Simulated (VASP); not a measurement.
# LuPd (Pm-3m) in VASP: relaxation of cell and atoms with r2SCAN

Aim: the relaxation of cell and atoms of LuPd with r2SCAN.

Program: VASP 6.6.1. These are calculated values, not measurements. Logs are shortened: lines on timing, memory, paths and dates and some standing lists are left out, and cuts for length are marked.

### 1 The cell of the first run

Symmetry: Pm-3m, No. 221, cubic system. Conventional cell: a = 3.415 Å, b = 3.415 Å, c = 3.415 Å, α = 90.00°, β = 90.00°, γ = 90.00°. Within 3.9 Å of Lu (site symmetry m-3m) lie 8 Pd at 2.96 Å and 6 Lu at 3.42 Å. Pd (site symmetry m-3m) has 8 Lu at 2.96 Å and 6 Pd at 3.42 Å within 3.9 Å.

### 2 Relaxation of cell and atoms, r2SCAN

File POSCAR:

```
LuPd
1.0
    3.4150000000      0.0000000000      0.0000000000
    0.0000000000      3.4150000000      0.0000000000
    0.0000000000      0.0000000000      3.4150000000
Lu Pd
1 1
Direct
    0.0000000000      0.0000000000      0.0000000000
    0.5000000000      0.5000000000      0.5000000000
```

File INCAR.step1:

```
SYSTEM = LuPd
ALGO = Normal
EDIFF = 1E-4
ENCUT = 600
GGA = PE
ISMEAR = -1
LASPH = .TRUE.
LCHARG = .FALSE.
LREAL = .FALSE.
LWAVE = .TRUE.
NELM = 60
PREC = Accurate
SIGMA = 0.1
```

File INCAR.step2:

```
SYSTEM = LuPd
ALGO = Normal
EDIFF = 1E-7
EDIFFG = -0.002
ENCUT = 600
IBRION = 2
ISIF = 3
ISMEAR = -1
ISTART = 1
LASPH = .TRUE.
LCHARG = .FALSE.
LMIXTAU = .TRUE.
LREAL = .FALSE.
LWAVE = .FALSE.
METAGGA = R2SCAN
NELM = 60
NSW = 100
PREC = Accurate
SIGMA = 0.1
```

File KPOINTS:

```
k-points
0
G
  10 10 10
  0 0 0
```

Potentials or basis: VASP PAW PBE potentials, release 64 (Lu, Pd).

The run is started by

```sh
> cat potpaw_PBE.64/Lu/POTCAR potpaw_PBE.64/Pd/POTCAR > POTCAR
> cp INCAR.step1 INCAR
> mpirun -np 1 vasp_std > vasp.out
> cp INCAR.step2 INCAR
> mpirun -np 1 vasp_std > vasp.out
```

OUTCAR:

```text
SYSTEM = LuPd
   EDIFF = 1E-7
   EDIFFG = -0.002
   ENCUT = 600
   IBRION = 2
   ISIF = 3
   ISMEAR = -1
   ISTART = 1
   LASPH = .TRUE.
   LREAL = .FALSE.
   METAGGA = R2SCAN
   NELM = 60
   NSW = 100
   PREC = Accurate

 ion  position               nearest neighbor table
   1  0.000  0.000  0.000-   2 2.96   2 2.96   2 2.96   2 2.96   2 2.96   2 2.96   2 2.96   2 2.96

   2  0.500  0.500  0.500-   1 2.96   1 2.96   1 2.96   1 2.96   1 2.96   1 2.96   1 2.96   1 2.96

  LATTYP: Found a simple cubic cell.
 ALAT       =     3.4150000000

  Lattice vectors:

 A1 = (   3.4150000000,   0.0000000000,   0.0000000000)
 A2 = (   0.0000000000,   3.4150000000,   0.0000000000)
 A3 = (   0.0000000000,   0.0000000000,   3.4150000000)

Analysis of symmetry for initial positions (statically):
=====================================================================
 Subroutine PRICEL returns:
 Original cell was already a primitive cell.

 Routine SETGRP: Setting up the symmetry group for a
 simple cubic supercell.

 Subroutine GETGRP returns: Found 48 space group operations
 (whereof 48 operations were pure point group operations)
 out of a pool of 48 trial point group operations.

The static configuration has the point symmetry O_h .

Analysis of symmetry for dynamics (positions and initial velocities):
=====================================================================
 Subroutine PRICEL returns:
 Original cell was already a primitive cell.

 Routine SETGRP: Setting up the symmetry group for a
 simple cubic supercell.

 Subroutine GETGRP returns: Found 48 space group operations
 (whereof 48 operations were pure point group operations)
 out of a pool of 48 trial point group operations.

The dynamic configuration has the point symmetry O_h .

 Subroutine INISYM returns: Found 48 space group operations
 (whereof 48 operations are pure point group operations),
 and found     1 'primitive' translations

----------------------------------------------------------------------------------------

                                     Primitive cell

  volume of cell :      39.8265

  direct lattice vectors                    reciprocal lattice vectors
     3.415000000  0.000000000  0.000000000     0.292825769  0.000000000  0.000000000
     0.000000000  3.415000000  0.000000000     0.000000000  0.292825769  0.000000000
     0.000000000  0.000000000  3.415000000     0.000000000  0.000000000  0.292825769

  length of vectors
     3.415000000  3.415000000  3.415000000     0.292825769  0.292825769  0.292825769

  position of ions in fractional coordinates (direct lattice)
     0.000000000  0.000000000  0.000000000
     0.500000000  0.500000000  0.500000000

  ion indices of the primitive-cell ions
   primitive index   ion index
                 1           1
                 2           2

----------------------------------------------------------------------------------------

 KPOINTS: k-points

Automatic generation of k-mesh.
 Grid dimensions read from file:
 generate k-points for:   10   10   10

 Generating k-lattice:

  Cartesian coordinates                     Fractional coordinates (reciprocal lattice)
     0.029282577  0.000000000  0.000000000     0.100000000  0.000000000  0.000000000
     0.000000000  0.029282577  0.000000000     0.000000000  0.100000000  0.000000000
     0.000000000  0.000000000  0.029282577     0.000000000  0.000000000  0.100000000

  Length of vectors
     0.029282577  0.029282577  0.029282577

  Shift w.r.t. Gamma in fractional coordinates (k-lattice)
     0.000000000  0.000000000  0.000000000

 Subroutine IBZKPT returns following result:
 ===========================================

 Found     56 irreducible k-points:

 Following reciprocal coordinates:
            Coordinates               Weight
  0.000000  0.000000  0.000000      1.000000
  0.100000  0.000000  0.000000      6.000000
  0.200000  0.000000  0.000000      6.000000
  0.300000  0.000000  0.000000      6.000000
  0.400000  0.000000  0.000000      6.000000
  0.500000  0.000000  0.000000      3.000000
[... 16 lines left out ...]
  0.200000  0.100000  0.100000     24.000000
  0.300000  0.100000  0.100000     24.000000
 [... further k-points ...]
   k-points           NKPTS =     56   k-points in BZ     NKDIM =     56   number of bands    NBANDS=     21
   number of dos      NEDOS =    301   number of ions     NIONS =      2
   total plane-waves  NPLWV =  21952
   dimension x,y,z NGX =    28 NGY =   28 NGZ =   28
   dimension x,y,z NGXF=    56 NGYF=   56 NGZF=   56
   ions per type =               1   1
   NGX,Y,Z   is equivalent  to a cutoff of  13.63, 13.63, 13.63 a.u.
   NGXF,Y,Z  is equivalent  to a cutoff of  27.26, 27.26, 27.26 a.u.
 SYSTEM =  LuPd
   PREC   = accura    normal or accurate (medium, high low for compatibility)
   ISTART =      1    job   : 0-new  1-cont  2-samecut
   ICHARG =      0    charge: 1-file 2-atom 10-const
   ISPIN  =      1    spin polarized calculation?
   LNONCOLLINEAR =      F non collinear calculations
   LSORBIT =      F    spin-orbit coupling
   LASPH  =      T    aspherical Exc in radial PAW
   ENCUT  =  600.0 eV  44.10 Ry    6.64 a.u.   6.82  6.82  6.82*2*pi/ulx,y,z
   NELM   =     60;   NELMIN=  2; NELMDL=  0     # of ELM steps
   EDIFF  = 0.1E-06   stopping-criterion for ELM
   LREAL  =      F    real-space projection
   EDIFFG = -.2E-02   stopping-criterion for IOM
   NSW    =    100    number of steps for IOM
   IBRION =      2    ionic relax: 0-MD 1-quasi-New 2-CG
   NFREE  =      1    steps in history (QN), initial steepest desc. (CG)
   ISIF   =      3    stress and relaxation
   ISYM   =      2    0-nonsym 1-usesym 2-fastsym
   POTIM  = 0.5000    time-step for ionic-motion
   TEBEG  =    0.0;   TEEND  =   0.0 temperature during run
   PSTRESS=    0.0 pullay stress
   NELECT =      35.0000    total number of electrons
   NUPDOWN=      -1.0000    fix difference up-down
   EMIN   =  10.00;   EMAX   =-10.00  energy-range for DOS
   EFERMI =   0.00;   METHOD = LEGACY
   ISMEAR =    -1;   SIGMA  =   0.10  broadening in eV -4-tet -1-fermi 0-gaus
   EFERMI_NEDOS =   21; number of points for ismear=-14 and -15
   IALGO  =     38    algorithm
   IMIX   =      4    mixing-type and parameters
     AMIX     =   0.40;   BMIX     =  1.00
     AMIX_MAG =   1.60;   BMIX_MAG =  1.00
  volume/ion in A,a.u.               =      19.91       134.38
  Fermi-wavevector in a.u.,A,eV,Ry     =   1.568099  2.963277 33.455834  2.458934
  Thomas-Fermi vector in A             =   2.670181
   LORBIT       =      0    0 simple, 1 ext, 2 COOP (PROOUT), +10 PAW based schemes
   METAGGA = R2SCAN    functional components
   LHFCALC =     F    Hartree Fock is set to
   AEXX    =    0.0000 exact exchange contribution
   IVDW    =     0    specifies the selected vdW correction
   LEPSILON=     F    determine dielectric tensor
   LRPA    =     F    only Hartree local field effects (RPA)
 conjugate gradient relaxation of ions
 non-spin polarized calculation
  energy-cutoff  :      600.00
  volume of cell :       39.83
 maximum number of plane-waves:      1357
 NGX is ok and might be reduce to    28
   NGX = 13   NGY = 13   NGZ = 13

--------------------------------------- Ionic step        1  -------------------------------------------

 number of electron      35.0000009 magnetization

 Free energy of the ion-electron system (eV)
  ---------------------------------------------------
  ext. energy  EPLUGINS =         0.00000000
  ---------------------------------------------------
  free energy    TOTEN  =       -62.92685278 eV

  energy without entropy =      -62.88273633  energy(sigma->0) =      -62.90479456

------------------------ aborting loop because EDIFF is reached ----------------------------------------

  FORCE on cell =-STRESS in cart. coord.  units (eV):
  Direction    XX          YY          ZZ          XY          YZ          ZX
  --------------------------------------------------------------------------------------
  -------------------------------------------------------------------------------------
  Total        0.2560727      0.2560727      0.2560727      0.0000000      0.0000000     -0.0000000
  in kB       10.3015300     10.3015300     10.3015300      0.0000000      0.0000000     -0.0000000
  external PRESSURE =      10.3015300 kB  Pullay stress =       0.0000000 kB
[... 93 lines left out ...]
  energy  without entropy=      -62.8842962749  energy(sigma->0) =      -62.90637063

--------------------------------------- Ionic step        4  -------------------------------------------

 number of electron      35.0000000 magnetization

 Free energy of the ion-electron system (eV)
  ---------------------------------------------------
  ext. energy  EPLUGINS =         0.00000000
  ---------------------------------------------------
  free energy    TOTEN  =       -62.92842020 eV

  energy without entropy =      -62.88427558  energy(sigma->0) =      -62.90634789

 E-fermi :   5.7457     XC(G=0): -13.0482

 val. band max:        5.7298528580   @ k =   0.5000   0.4000   0.3000
 cond. band min:       5.7573655225   @ k =   0.5000   0.4000   0.1000
 fundamental gap:      0.0275126645
 Fermi energy:         5.7456899325

 k-point     1 :       0.0000    0.0000    0.0000
  band No.  band energies     occupation
      1     -52.3659      2.00000
      2     -22.2579      2.00000
      3     -22.2579      2.00000
      4     -22.2579      2.00000
      5      -1.6320      2.00000
      6       0.4436      2.00000
[... 550 lines left out ...]
      5       0.1702      2.00000
      6       0.3469      2.00000
[... 13 lines left out ...]
     20       8.7566      0.00000
     21       8.7843      0.00000

 [... further k-points ...]
[... 5 lines left out ...]
  --------------------------------------------------------------------------------------
  -------------------------------------------------------------------------------------
  Total       -0.0014924     -0.0014924     -0.0014924      0.0000000      0.0000000      0.0000000
  in kB       -0.0594794     -0.0594794     -0.0594794      0.0000000      0.0000000      0.0000000
  external PRESSURE =      -0.0594794 kB  Pullay stress =       0.0000000 kB
[... 17 lines left out ...]
  FREE ENERGIE OF THE ION-ELECTRON SYSTEM (eV)
  ---------------------------------------------------
  free  energy   TOTEN  =       -62.9284201971 eV

  energy  without entropy=      -62.8842755814  energy(sigma->0) =      -62.90634789

 reached required accuracy - stopping structural energy minimisation
```

It took 6 min on 1 thread of Intel Xeon 6975P-C (Granite Rapids), shared host; peak memory 0.25 GiB.

Results:

- Free energy: -62.9284 eV
- Relaxed volume: 20.10 Å³/atom
- Relaxed cell: a = 3.426 Å, b = 3.426 Å, c = 3.426 Å, α = 90.00°, β = 90.00°, γ = 90.00°
- Space group after relaxing (to 0.1 Å): Pm-3m (No. 221)
- Energy gained by relaxing: 0.8 meV/atom
- Ionic steps: 4
- Pressure after relaxing: 0.0 GPa
- Band gap on the k mesh: zero (an odd number of electrons rules out a gap without spin polarisation)

The path:
```csv
step,energy change (eV),largest force (eV/Å),pressure (GPa),volume (Å³)
1,0.0000,0.0000,1.03,39.83
2,-0.0008,0.0000,-0.97,40.57
3,-0.0016,0.0000,-0.23,40.28
4,-0.0016,0.0000,-0.01,40.20
```

Final structure:
```xyz
2
Lattice="3.4256 0.0000 0.0000 0.0000 3.4256 0.0000 0.0000 0.0000 3.4256" Properties=species:S:1:pos:R:3 pbc="T T T"
Lu    0.0000    0.0000    0.0000
Pd    1.7128    1.7128    1.7128
```

Caveat: the PAW data sets were made with another functional, which shifts forces and pressure a little; spin-orbit coupling is left out, which moves the levels of the heavy elements. Zero-point motion and thermal expansion aren't in these numbers.

The gap in the log of VASP goes by the Fermi energy; the results here count the filled bands.